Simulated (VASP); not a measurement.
# G0W0 gap of AlAs against strain, part 2 of 4

Wanted: the deformation potential of the gap of AlAs, from G0W0. The cell is of the zinc-blende type, one of the forms listed for this formula. The start is a cell from a database of measured crystal structures.

VASP 6.6.1, plane waves and PAW; the level of theory is named at each step.

So far, gap on the k-mesh (eV): step 3 (empty bands) 1.43.

### Step 4. G0W0

This step: G0W0 on PBE; plane waves and PAW (As_GW, Al_GW) (VASP 6.6.1).

One pass of GW corrects the levels to first order, with G and W from the starting orbitals.

The input, INCAR:

```
SYSTEM = AlAs
PREC = Accurate
ENCUT = 300
ISMEAR = 0
SIGMA = 0.01
LREAL = .FALSE.
GGA = PE
NBANDS = 192
ALGO = EVGW0
NELMGW = 1
ENCUTGW = 150
NOMEGA = 48
PRECFOCK = Fast
NBANDSGW = 16
LWAVE = .FALSE.
LCHARG = .FALSE.
```

The input, POSCAR:

```
AlAs
1.0
    0.0000000000      2.8304000000      2.8304000000
    2.8304000000      0.0000000000      2.8304000000
    2.8304000000      2.8304000000      0.0000000000
As Al
1 1
Direct
    0.7500000000      0.7500000000      0.7500000000
    0.0000000000      0.0000000000      0.0000000000
```

The input, KPOINTS:

```
Automatic mesh
0
Gamma
6 6 6
0 0 0
```

PAW data sets: As_GW and Al_GW (PBE family, release 64).

Launch:

```sh
> mpirun -np 8 vasp_std
```

The program printed:

```text
[banner, memory and clock lines left out]
running    8 mpi-ranks, on    1 nodes
 distrk:  each k-point on    8 cores,    1 groups
 distr:  one band on    1 cores,    8 groups

 POSCAR found type information on POSCAR AsAl
 POSCAR found :  2 types and       2 ions
 [... a notice as in an earlier step ...]

|                                                                             |
|           W    W    AA    RRRRR   N    N  II  N    N   GGGG   !!!           |
|           W    W   A  A   R    R  NN   N  II  NN   N  G    G  !!!           |
|           W    W  A    A  R    R  N N  N  II  N N  N  G       !!!           |
|           W WW W  AAAAAA  RRRRR   N  N N  II  N  N N  G  GGG   !            |
|           WW  WW  A    A  R   R   N   NN  II  N   NN  G    G                |
|           W    W  A    A  R    R  N    N  II  N    N   GGGG   !!!           |
|                                                                             |
|     The default for ENCUTGWSOFT is different in this version of VASP.       |
|     please manually set ENCUTGWSOFT =150 in the INCAR file.                 |
|                                                                             |

 LDA part: xc-table for (Slater+PW92), standard interpolation
 found WAVECAR, reading the header
 POSCAR, INCAR and KPOINTS ok, starting setup
 FFT: planning ... GRIDC
 FFT: planning ... GRID_SOFT
 FFT: planning ... GRID
 reading WAVECAR
 the WAVECAR file was read successfully
 initial charge from wavefunction
 available memory per node:     30.56 GB, setting MAXMEM to     31289

 The Fermi energy was updated, please check that it is located mid-gap
 values below the HOMO (VB) or above the LUMO (CB) will cause erroneous energies
 E-fermi :   4.1464

 calculate exact exchange contribution
 the WAVEDER file was read successfully
energies w=
    0.000    0.000    0.581    0.000    1.160    0.000    1.734    0.000
    2.301    0.000    2.860    0.000    3.410    0.000    3.950    0.000
    4.480    0.000    5.001    0.000    5.512    0.000    6.015    0.000
    6.510    0.000    7.000    0.000    7.485    0.000    7.968    0.000
    8.449    0.000    8.932    0.000    9.419    0.000    9.910    0.000
   10.410    0.000   10.920    0.000   11.444    0.000   11.985    0.000
   12.547    0.000   13.135    0.000   13.752    0.000   14.406    0.000
   15.103    0.000   15.851    0.000   16.662    0.000   17.546    0.000
   18.519    0.000   19.602    0.000   20.818    0.000   22.200    0.000
   23.790    0.000   25.646    0.000   27.847    0.000   30.507    0.000
   33.789    0.000   37.947    0.000   43.388    0.000   50.811    0.000
   61.523    0.000   78.291    0.000  108.166    0.000  176.014    0.000
 responsefunction array rank=     200
 LDA part: xc-table for (Slater+PW92), standard interpolation

 min. memory requirement per mpi rank    189.5 MB, per node   1515.8 MB

 allocating   6 responsefunctions rank=   200
 shmem allocating  48 responsefunctions rank=   200
 response function shared by NCSHMEM nodes    1
 Doing            6  frequencies on each core in blocks of           48
NQ=   1    0.0000    0.0000    0.0000,
|.........|.........|.........|.........|.........|.........|.........|.........
 performed        423000 updates of chi_q(r,r)
 total number of BLAS operations         96.69 Gflops
NQ=   2    0.1667    0.0000    0.0000,
|.........|.........|.........|.........|.........|.........|.........|.........
 performed       1263000 updates of chi_q(r,r)
 total number of BLAS operations        295.72 Gflops
NQ=   3    0.3333    0.0000    0.0000,
|.........|.........|.........|.........|.........|.........|.........|.........
 performed       2103000 updates of chi_q(r,r)
 total number of BLAS operations        521.02 Gflops
NQ=   4    0.5000    0.0000    0.0000,
|.........|.........|.........|.........|.........|.........|.........|.........
 performed       2796000 updates of chi_q(r,r)
 total number of BLAS operations        700.78 Gflops
NQ=   5    0.1667    0.1667    0.0000,
|.........|.........|.........|.........|.........|.........|.........|.........
 performed       3636000 updates of chi_q(r,r)
 total number of BLAS operations        921.19 Gflops
NQ=   6    0.3333    0.1667    0.0000,
|.........|.........|.........|.........|.........|.........|.........|.........
 performed       5005000 updates of chi_q(r,r)
 total number of BLAS operations       1316.65 Gflops
NQ=   7    0.5000    0.1667    0.0000,
|.........|.........|.........|.........|.........|.........|.........|.........
 performed       6374000 updates of chi_q(r,r)
 total number of BLAS operations       1712.12 Gflops
NQ=   8   -0.3333    0.1667    0.0000,
|.........|.........|.........|.........|.........|.........|.........|.........
 performed       7743000 updates of chi_q(r,r)
 total number of BLAS operations       2107.59 Gflops
NQ=   9   -0.1667    0.1667    0.0000,
|.........|.........|.........|.........|.........|.........|.........|.........
 performed       8915000 updates of chi_q(r,r)
 total number of BLAS operations       2425.22 Gflops
NQ=  10    0.3333    0.3333    0.0000,
|.........|.........|.........|.........|.........|.........|.........|.........
 performed       9755000 updates of chi_q(r,r)
 total number of BLAS operations       2678.42 Gflops
NQ=  11    0.5000    0.3333    0.0000,
|.........|.........|.........|.........|.........|.........|.........|.........
 performed      11124000 updates of chi_q(r,r)
 total number of BLAS operations       3082.26 Gflops
NQ=  12   -0.3333    0.3333    0.0000,
|.........|.........|.........|.........|.........|.........|.........|.........
 performed      12296000 updates of chi_q(r,r)
 total number of BLAS operations       3406.83 Gflops
NQ=  13    0.5000    0.5000    0.0000,
|.........|.........|.........|.........|.........|.........|.........|.........
 performed      12903000 updates of chi_q(r,r)
 total number of BLAS operations       3582.28 Gflops
NQ=  14    0.5000    0.3333    0.1667,
|.........|.........|.........|.........|.........|.........|.........|.........
 performed      14456000 updates of chi_q(r,r)
 total number of BLAS operations       4026.26 Gflops
NQ=  15   -0.3333    0.3333    0.1667,
|.........|.........|.........|.........|.........|.........|.........|.........
 performed      15911000 updates of chi_q(r,r)
 total number of BLAS operations       4464.45 Gflops
NQ=  16   -0.3333    0.5000    0.1667,
|.........|.........|.........|.........|.........|.........|.........|.........
 performed      17089000 updates of chi_q(r,r)
 total number of BLAS operations       4826.76 Gflops
 resolving degeneracies of screened two electron integrals

 calculate QP shifts <psi_nk| G(iteration)W_0 |psi_nk>: iteration 1
 entering main loop
```

It took 1.7 min on 8 MPI ranks of AMD EPYC 9R45, shared host; peak memory 1.9 GiB; 13 min of CPU time.

OUTCAR, selected parts (step 4):

```text
The static configuration has the point symmetry T_d .

 Found     16 irreducible k-points:

   k-points           NKPTS =     16   k-points in BZ     NKDIM =    216   number of bands    NBANDS=    192

   NELECT =       8.0000    total number of electrons

 E-fermi :   4.1464

 QP shifts <psi_nk| G(iteration)W_0 |psi_nk>: iteration 1
 for sc-GW calculations column KS-energies equals QP-energies in previous step
 and V_xc(KS)=  KS-energies - (<T + V_ion + V_H > + <T+V_H+V_ion>^1  + <V_x>^1)
 k-point   1 :       0.0000    0.0000    0.0000
  band No.  KS-energies  QP-energies   sigma(KS)   V_xc(KS)     V^pw_x(r,r')   Z            occupation Imag(sigma)
      1      -8.4377      -8.9680     -11.7040     -10.8967     -17.8966       0.6569       2.0000       1.1121
      2       3.4305       2.7907     -12.1099     -11.2748     -13.0719       0.7661       2.0000       0.0477
      3       3.4305       2.7907     -12.1099     -11.2748     -13.0719       0.7661       2.0000       0.0477
      4       3.4305       2.7907     -12.1099     -11.2748     -13.0719       0.7661       2.0000       0.0477
      5       5.4773       5.8561      -9.4541      -9.9441      -5.7848       0.7732       0.0000      -0.0721
      6       7.7140       7.8698      -8.9469      -9.1535      -4.6428       0.7548       0.0000      -0.0904
      7       7.7140       7.8698      -8.9469      -9.1535      -4.6428       0.7548       0.0000      -0.0904
      8       7.7140       7.8698      -8.9469      -9.1535      -4.6428       0.7548       0.0000      -0.0904
    ...

 k-point   2 :       0.1667    0.0000    0.0000
  band No.  KS-energies  QP-energies   sigma(KS)   V_xc(KS)     V^pw_x(r,r')   Z            occupation Imag(sigma)
      1      -8.1692      -8.6964     -11.7679     -10.9769     -17.8551       0.6665       2.0000       1.0745
      2       1.3327       0.7023     -11.3876     -10.5383     -12.9230       0.7422       2.0000       0.0646
      3       3.1670       2.5163     -11.9950     -11.1436     -13.0220       0.7643       2.0000       0.0481
      4       3.1670       2.5163     -11.9950     -11.1436     -13.0220       0.7643       2.0000       0.0481
      5       6.2486       6.5217      -9.2611      -9.6170      -5.4173       0.7673       0.0000      -0.0750
      6       8.1506       8.3115      -9.0356      -9.2500      -4.5945       0.7508       0.0000      -0.0977
      7       8.1506       8.3115      -9.0356      -9.2500      -4.5945       0.7508       0.0000      -0.0977
      8       8.6208       8.8109      -9.5135      -9.7668      -5.0886       0.7506       0.0000      -0.1025
    ...

 k-point   3 :       0.3333    0.0000    0.0000
  band No.  KS-energies  QP-energies   sigma(KS)   V_xc(KS)     V^pw_x(r,r')   Z            occupation Imag(sigma)
      1      -7.4895      -7.9944     -11.9895     -11.2440     -17.8011       0.6773       2.0000       0.9698
      2      -1.0645      -1.7483     -10.9507      -9.9833     -13.6851       0.7068       2.0000       0.1627
      3       2.7659       2.0937     -11.9057     -11.0209     -13.0811       0.7598       2.0000       0.0508
      4       2.7659       2.0937     -11.9057     -11.0209     -13.0811       0.7598       2.0000       0.0508
      5       5.7928       6.0094      -9.0033      -9.2839      -5.2480       0.7721       0.0000      -0.0737
      6       8.2894       8.4246      -8.7686      -8.9481      -4.3000       0.7530       0.0000      -0.1019
      7       8.2894       8.4246      -8.7686      -8.9481      -4.3000       0.7530       0.0000      -0.1019
      8      10.9285      11.0035      -8.9290      -9.0312      -3.7354       0.7348       0.0000      -0.2186
    ...

[... 7 parts as in an earlier step ...]

[... 5 further parts left out ...]
```

This step gave:

- quasiparticle gap on the mesh: 2.061 eV
- smallest direct quasiparticle gap on the mesh: 3.065 eV
- gap of the starting orbitals on the mesh: 1.432 eV

GW takes the gap from 1.432 to 2.061 eV. Spin-orbit coupling is left out. The value holds for 192 bands, ENCUTGW = 150 eV and this mesh, and isn't shown to be converged in them.

### Step 5. Ground state of a strained cell, scale 0.94

This step: PBE; plane waves and PAW (As_GW, Al_GW) (VASP 6.6.1).

The volume is scaled by 0.94, at the same cutoff, mesh and band count, and the chain is run again.

The input, INCAR:

```
SYSTEM = AlAs
PREC = Accurate
ENCUT = 300
EDIFF = 1E-08
NELM = 100
ISMEAR = 0
SIGMA = 0.01
LREAL = .FALSE.
ALGO = Normal
GGA = PE
NBANDS = 10
LORBIT = 11
LWAVE = .TRUE.
LCHARG = .FALSE.
KPAR = 8
```

The input, POSCAR:

```
AlAs
1.0
    0.0000000000      2.7726205221      2.7726205221
    2.7726205221      0.0000000000      2.7726205221
    2.7726205221      2.7726205221      0.0000000000
As Al
1 1
Direct
    0.7500000000      0.7500000000      0.7500000000
    0.0000000000      0.0000000000      0.0000000000
```

KPOINTS is that of step 4.

Launch:

```sh
> mpirun -np 8 vasp_std
```

The program printed:

```text
[banner, memory and clock lines left out]
running    8 mpi-ranks, on    1 nodes
 distrk:  each k-point on    1 cores,    8 groups
 distr:  one band on    1 cores,    1 groups

 POSCAR found type information on POSCAR AsAl
 POSCAR found :  2 types and       2 ions
 [... a notice as in an earlier step ...]

 LDA part: xc-table for (Slater+PW92), standard interpolation
 POSCAR, INCAR and KPOINTS ok, starting setup
 FFT: planning ... GRIDC
 FFT: planning ... GRID_SOFT
 FFT: planning ... GRID
 WAVECAR not read
 entering main loop
       N       E                     dE             d eps       ncg     rms          rms(c)
DAV:   1     0.761660159685E+01    0.76166E+01   -0.28754E+03   320   0.477E+02
DAV:   2    -0.884994457763E+01   -0.16467E+02   -0.16008E+02   448   0.721E+01
DAV:   3    -0.951370842040E+01   -0.66376E+00   -0.66259E+00   396   0.153E+01
DAV:   4    -0.952351011927E+01   -0.98017E-02   -0.98007E-02   428   0.193E+00
DAV:   5    -0.952369594371E+01   -0.18582E-03   -0.18582E-03   416   0.217E-01    0.284E+00
DAV:   6    -0.932025976416E+01    0.20344E+00   -0.33221E-01   356   0.234E+00    0.156E+00
DAV:   7    -0.927963899885E+01    0.40621E-01   -0.18773E-01   374   0.189E+00    0.447E-01
DAV:   8    -0.928038307399E+01   -0.74408E-03   -0.13060E-02   352   0.600E-01    0.585E-02
DAV:   9    -0.928057352490E+01   -0.19045E-03   -0.44892E-04   390   0.131E-01    0.239E-02
DAV:  10    -0.928062469462E+01   -0.51170E-04   -0.75324E-05   374   0.489E-02    0.501E-03
DAV:  11    -0.928062792645E+01   -0.32318E-05   -0.14656E-05   378   0.190E-02    0.390E-03
DAV:  12    -0.928062724932E+01    0.67713E-06   -0.28814E-06   376   0.743E-03    0.354E-04
DAV:  13    -0.928062727246E+01   -0.23143E-07   -0.18549E-07   384   0.238E-03    0.215E-04
DAV:  14    -0.928062725421E+01    0.18255E-07   -0.11687E-08   358   0.607E-04    0.502E-05
DAV:  15    -0.928062726887E+01   -0.14663E-07   -0.39810E-10   190   0.114E-04    0.212E-05
DAV:  16    -0.928062727485E+01   -0.59765E-08   -0.17659E-10   188   0.695E-05
   1 F= -.92806273E+01 E0= -.92806273E+01  d E =-.221526E-41
 writing wavefunctions
```

Run time: 1.8 s. Hardware: 8 MPI ranks; peak memory 0.95 GiB.

OUTCAR, selected parts (step 5):

```text
   ENCUT  =  300.0 eV  22.05 Ry    4.70 a.u.   5.54  5.54  5.54*2*pi/ulx,y,z

   NELECT =       8.0000    total number of electrons

 E-fermi :   4.0364

 k-point     1 :       0.0000    0.0000    0.0000
  band No.  band energies     occupation
      1      -8.2860      2.00000
      2       3.9434      2.00000
      3       3.9434      2.00000
      4       3.9434      2.00000
      5       6.4902      0.00000
      6       8.3330      0.00000
      7       8.3330      0.00000
      8       8.3330      0.00000
      9      13.0770      0.00000
    ...

  Total        2.1966440      2.1966440      2.1966440      0.0000000      0.0000000      0.0000000
  in kB       82.5598642     82.5598642     82.5598642      0.0000000      0.0000000      0.0000000
  external PRESSURE =      82.5598642 kB  Pullay stress =       0.0000000 kB

 POSITION                                       TOTAL-FORCE (eV/Angst)
 -----------------------------------------------------------------------------------
      4.15893      4.15893      4.15893         0.000000      0.000000      0.000000
      0.00000      0.00000      0.00000        -0.000000     -0.000000     -0.000000
 -----------------------------------------------------------------------------------
    total drift:                                0.000002      0.000002      0.000003

  FREE ENERGIE OF THE ION-ELECTRON SYSTEM (eV)
  ---------------------------------------------------
  free  energy   TOTEN  =        -9.2806272748 eV

  energy  without entropy=       -9.2806272748  energy(sigma->0) =       -9.28062727

[... 4 parts as in an earlier step ...]

[... 12 further parts left out ...]
```

Numbers from this step:

```yaml
free_energy_toten: -9.281 eV
fermi_energy: 4.036 eV
pressure: 8.256 GPa
gap_on_the_k_mesh: 1.317 eV
least_direct_gap_on_the_k_mesh: 2.547 eV
```

The run ends at a pressure of 8.26 GPa.

### Step 6. Empty bands, scale 0.94

The empty bands are made again, for the run that follows.

The input, INCAR:

```
SYSTEM = AlAs
PREC = Accurate
ENCUT = 300
ISMEAR = 0
SIGMA = 0.01
LREAL = .FALSE.
GGA = PE
NBANDS = 192
ALGO = Exact
NELM = 1
LWAVE = .TRUE.
LCHARG = .FALSE.
LOPTICS = .TRUE.
NEDOS = 1000
CSHIFT = 0.1
```

POSCAR is that of step 5.

KPOINTS is that of step 5.

Launch:

```sh
> mpirun -np 8 vasp_std
```

The program printed:

```text
[... set-up lines as in an earlier step ...]
 entering main loop
       N       E                     dE             d eps       ncg     rms          rms(c)
DIA:   1    -0.928062727342E+01   -0.92806E+01    0.00000E+00     0   0.000E+00
   1 F= -.92806273E+01 E0= -.92806273E+01  d E =-.299442E-17
 writing wavefunctions
 optical routines
 imaginary and real dielectric function
 recalculating local potential from charge density
 direction            1
 direction            2
 direction            3
```

Wall time 3.2 s (8 MPI ranks); peak memory 0.84 GiB.

From OUTCAR (step 6):

```text
  Total        2.1966223      2.1966223      2.1966223      0.0000000     -0.0000000     -0.0000000
  in kB       82.5590471     82.5590471     82.5590471      0.0000000     -0.0000000     -0.0000000
  external PRESSURE =      82.5590471 kB  Pullay stress =       0.0000000 kB

 POSITION                                       TOTAL-FORCE (eV/Angst)
 -----------------------------------------------------------------------------------
      4.15893      4.15893      4.15893         0.000000      0.000000      0.000000
      0.00000      0.00000      0.00000         0.000000     -0.000000     -0.000000
 -----------------------------------------------------------------------------------
    total drift:                                0.000002      0.000002      0.000003

  FREE ENERGIE OF THE ION-ELECTRON SYSTEM (eV)
  ---------------------------------------------------
  free  energy   TOTEN  =        -9.2806272734 eV

  energy  without entropy=       -9.2806272734  energy(sigma->0) =       -9.28062727

[... 2 parts as in an earlier step ...]

[... 1 further part left out ...]
[key lines of the parts left out:]
E-fermi :   3.9990
```

[end of part 2 of 4]

[Lines on the potential files, build, host, timing and source positions are cut from VASP's logs without a mark.]

[Logs are printed without paths, hosts, clocks, repeated set-up lines and the standing remarks that a program may print on its own settings, such as how far it seeks lower states.]

[Hosts, paths, dates, database ids (printed as entryN), source tags and the programs' standing remarks are cut or masked in the printed files.]

[Pressures printed for these runs are not shown converged in the cutoff: they can be off by several GPa and have the wrong sign.]

[In band tables of VASP the shares of atoms and orbitals are scaled to a sum of 1 inside the atoms' spheres.]
